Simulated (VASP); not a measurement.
# CdBr2 (R-3m) in VASP: further runs, part 2 of 2

VASP 6.6.1. The steps go on from the part before.

## 3. Single point, r2SCAN

The input, POSCAR:

```
CdBr2
1.0
    1.9750000000      1.1402700000      6.2233300000
   -1.9750000000      1.1402700000      6.2233300000
    0.0000000000     -2.2805300000      6.2233300000
Cd Br
1 2
Direct
    0.0000000000      0.0000000000      0.0000000000
    0.2500000000      0.2500000000      0.2500000000
    0.7500000000      0.7500000000      0.7500000000
```

The input, INCAR.step1:

```
PREC = Accurate
ENCUT = 520
ISMEAR = -1
SIGMA = 0.02
LREAL = False
LASPH = True
NELM = 60
NBANDS = 20
GGA = PE
ALGO = Normal
EDIFF = 1E-4
LWAVE = True
LCHARG = False
```

The input, INCAR.step2:

```
PREC = Accurate
ENCUT = 520
EDIFF = 1E-6
ISMEAR = -1
SIGMA = 0.02
LREAL = False
LASPH = True
NELM = 60
ALGO = Normal
ISIF = 2
LWAVE = False
LCHARG = False
METAGGA = R2SCAN
LMIXTAU = True
NBANDS = 20
ISTART = 1
```

The input, KPOINTS:

```
Automatic mesh
0
Gamma
  7 7 7
```

Potentials or basis: VASP PAW PBE potentials, release 64 (Cd, Br).

Run with:

```console
$ cat potpaw_PBE.64/Cd/POTCAR potpaw_PBE.64/Br/POTCAR > POTCAR
$ cp INCAR.step1 INCAR
$ mpirun -np 1 vasp_std > vasp.out
$ cp INCAR.step2 INCAR
$ mpirun -np 1 vasp_std > vasp.out
```

OUTCAR:

```text
PREC = Accurate
   ENCUT = 520
   EDIFF = 1E-6
   ISMEAR = -1
   LREAL = False
   LASPH = True
   NELM = 60
   ISIF = 2
   METAGGA = R2SCAN
   ISTART = 1

 ion  position               nearest neighbor table
   1  0.000  0.000  0.000-   3 2.76   2 2.76   3 2.76   3 2.76   2 2.76   2 2.76
   2  0.250  0.250  0.250-   1 2.76   1 2.76   1 2.76
   3  0.750  0.750  0.750-   1 2.76   1 2.76   1 2.76

  LATTYP: Found a trigonal (rhomboedric) cell.
 ALAT       =     6.6280221003
 COS(alpha) =     0.8224190599

  Lattice vectors:

 A1 = (   1.9750000000,   1.1402700000,   6.2233300000)
 A2 = (  -1.9750000000,   1.1402700000,   6.2233300000)
 A3 = (   0.0000000000,  -2.2805300000,   6.2233300000)

Analysis of symmetry for initial positions (statically):
=====================================================================
 Subroutine PRICEL returns:
 Original cell was already a primitive cell.

 Routine SETGRP: Setting up the symmetry group for a
 trigonal (rhombohedral) supercell.

 Subroutine GETGRP returns: Found 12 space group operations
 (whereof 12 operations were pure point group operations)
 out of a pool of 12 trial point group operations.

The static configuration has the point symmetry D_3d.

Analysis of symmetry for dynamics (positions and initial velocities):
=====================================================================
 Subroutine PRICEL returns:
 Original cell was already a primitive cell.

 Routine SETGRP: Setting up the symmetry group for a
 trigonal (rhombohedral) supercell.

 Subroutine GETGRP returns: Found 12 space group operations
 (whereof 12 operations were pure point group operations)
 out of a pool of 12 trial point group operations.

The dynamic configuration has the point symmetry D_3d.

[... 113 lines left out ...]
   EMIN   =  10.00;   EMAX   =-10.00  energy-range for DOS
   EFERMI =   0.00;   METHOD = LEGACY
   ISMEAR =    -1;   SIGMA  =   0.02  broadening in eV -4-tet -1-fermi 0-gaus
   EFERMI_NEDOS =   21; number of points for ismear=-14 and -15
   IALGO  =     38    algorithm
   IMIX   =      4    mixing-type and parameters
     AMIX     =   0.40;   BMIX     =  1.00
     AMIX_MAG =   1.60;   BMIX_MAG =  1.00
  volume/ion in A,a.u.               =      28.03       189.16
  Fermi-wavevector in a.u.,A,eV,Ry     =   1.107006  2.091939 16.673434  1.225463
  Thomas-Fermi vector in A             =   2.243515
   LORBIT       =      0    0 simple, 1 ext, 2 COOP (PROOUT), +10 PAW based schemes
   METAGGA = R2SCAN    functional components
   LHFCALC =     F    Hartree Fock is set to
   AEXX    =    0.0000 exact exchange contribution
   IVDW    =     0    specifies the selected vdW correction
   LEPSILON=     F    determine dielectric tensor
   LRPA    =     F    only Hartree local field effects (RPA)
 non-spin polarized calculation
  energy-cutoff  :      520.00
  volume of cell :       84.09
 maximum number of plane-waves:      2303
 NGX is ok and might be reduce to    50
   NGX = 25   NGY = 25   NGZ = 25

 number of electron      26.0000001 magnetization

 Free energy of the ion-electron system (eV)
  ---------------------------------------------------
  ext. energy  EPLUGINS =         0.00000000
  ---------------------------------------------------
  free energy    TOTEN  =       -49.74911808 eV

  energy without entropy =      -49.74911808  energy(sigma->0) =      -49.74911808

 E-fermi :   0.1562     XC(G=0):  -9.3311

 val. band max:       -0.3222010587   @ k =  -0.1429   0.1429   0.0000
 cond. band min:       3.1960962840   @ k =   0.0000   0.0000   0.0000
 fundamental gap:      3.5182973426
 Fermi energy:         0.1562006680

 k-point     1 :       0.0000    0.0000    0.0000
  band No.  band energies     occupation
      1     -14.7506      2.00000
      2     -14.0707      2.00000
      3      -7.5687      2.00000
      4      -7.5687      2.00000
      5      -7.4165      2.00000
      6      -7.2309      2.00000
[... 541 lines left out ...]
     19      10.0463      0.00000
     20      10.9224      0.00000

 [... further k-points ...]

------------------------ aborting loop because EDIFF is reached ----------------------------------------

  FORCE on cell =-STRESS in cart. coord.  units (eV):
  Direction    XX          YY          ZZ          XY          YZ          ZX
  --------------------------------------------------------------------------------------
  -------------------------------------------------------------------------------------
  Total        1.2425585      1.2425583      1.1512346      0.0000000      0.0000006      0.0000000
  in kB       23.6744456     23.6744409     21.9344523      0.0000000      0.0000117      0.0000000
  external PRESSURE =      23.0944463 kB  Pullay stress =       0.0000000 kB

 VOLUME and BASIS-vectors are now :
 -----------------------------------------------------------------------------
  energy-cutoff  :      520.00
  volume of cell :       84.09
      direct lattice vectors                 reciprocal lattice vectors
     1.975000000  1.140270000  6.223330000     0.253164557  0.146164640  0.053561814
    -1.975000000  1.140270000  6.223330000    -0.253164557  0.146164640  0.053561814
     0.000000000 -2.280530000  6.223330000     0.000000000 -0.292329280  0.053562049

 POSITION                                       TOTAL-FORCE (eV/Angst)
 -----------------------------------------------------------------------------------
      0.00000      0.00000      0.00000         0.000000     -0.000000      0.000000
      0.00000      0.00000      4.66750         0.000000     -0.000000     -0.166135
      0.00000      0.00001     14.00249         0.000000      0.000000      0.166135
 -----------------------------------------------------------------------------------
    total drift:                               -0.000000     -0.000000     -0.000000

  FREE ENERGIE OF THE ION-ELECTRON SYSTEM (eV)
  ---------------------------------------------------
  free  energy   TOTEN  =       -49.7491180759 eV

  energy  without entropy=      -49.7491180759  energy(sigma->0) =      -49.74911808
```

OUTCAR.step1:

```text
PREC = Accurate
   ENCUT = 520
   ISMEAR = -1
   LREAL = False
   LASPH = True
   NELM = 60
[... 776 lines left out ...]
      0.00000      0.00000      0.00000         0.000000      0.000000      0.000000
      0.00000      0.00000      4.66750        -0.000000     -0.000000     -0.267727
      0.00000      0.00001     14.00249        -0.000000      0.000000      0.267727
 -----------------------------------------------------------------------------------
    total drift:                               -0.000000     -0.000000     -0.000000

  FREE ENERGIE OF THE ION-ELECTRON SYSTEM (eV)
  ---------------------------------------------------
  free  energy   TOTEN  =        -6.5640744637 eV

  energy  without entropy=       -6.5640744636  energy(sigma->0) =       -6.56407446
```

OSZICAR.step1:

```text
N       E                     dE             d eps       ncg     rms          rms(c)
DAV:   1     0.179905691089E+03    0.17991E+03   -0.12414E+04  1768   0.116E+03
DAV:   2     0.452458468582E+01   -0.17538E+03   -0.16913E+03  2104   0.270E+02
DAV:   3    -0.692241657715E+01   -0.11447E+02   -0.11406E+02  2096   0.700E+01
DAV:   4    -0.701892832239E+01   -0.96512E-01   -0.96490E-01  1980   0.665E+00
DAV:   5    -0.701955998579E+01   -0.63166E-03   -0.63165E-03  2164   0.534E-01    0.759E+00
DAV:   6    -0.659743819698E+01    0.42212E+00   -0.70899E-01  1812   0.971E+00    0.614E+00
DAV:   7    -0.656506304164E+01    0.32375E-01   -0.28803E-01  1932   0.359E+00    0.245E+00
DAV:   8    -0.656439022994E+01    0.67281E-03   -0.44099E-02  1828   0.238E+00    0.363E-01
DAV:   9    -0.656400402645E+01    0.38620E-03   -0.45259E-03  1988   0.841E-01    0.164E-01
DAV:  10    -0.656407446366E+01   -0.70437E-04   -0.44365E-04  1876   0.191E-01
   1 F= -.65640745E+01 E0= -.65640745E+01  d E =-.206722E-10
```

Wall time 5.4 min (1 thread of Intel Xeon Platinum 8488C (Sapphire Rapids), shared host); peak memory 0.42 GiB.

Results:

| Quantity | Value |
| --- | --- |
| Free energy | -49.7491 eV |
| Pressure | 2.3 GPa |
| Largest force | 0.166 eV/Å |
| Band gap on the k mesh | 3.52 eV (least direct gap 3.70 eV) |

Forces on the atoms (eV/Å):
```
Cd   0.000  0.000  0.000
Br   0.000  0.000 -0.166
Br   0.000  0.000  0.166
```

Caveat: the PAW data sets were made with another functional, which shifts forces and pressure a little.
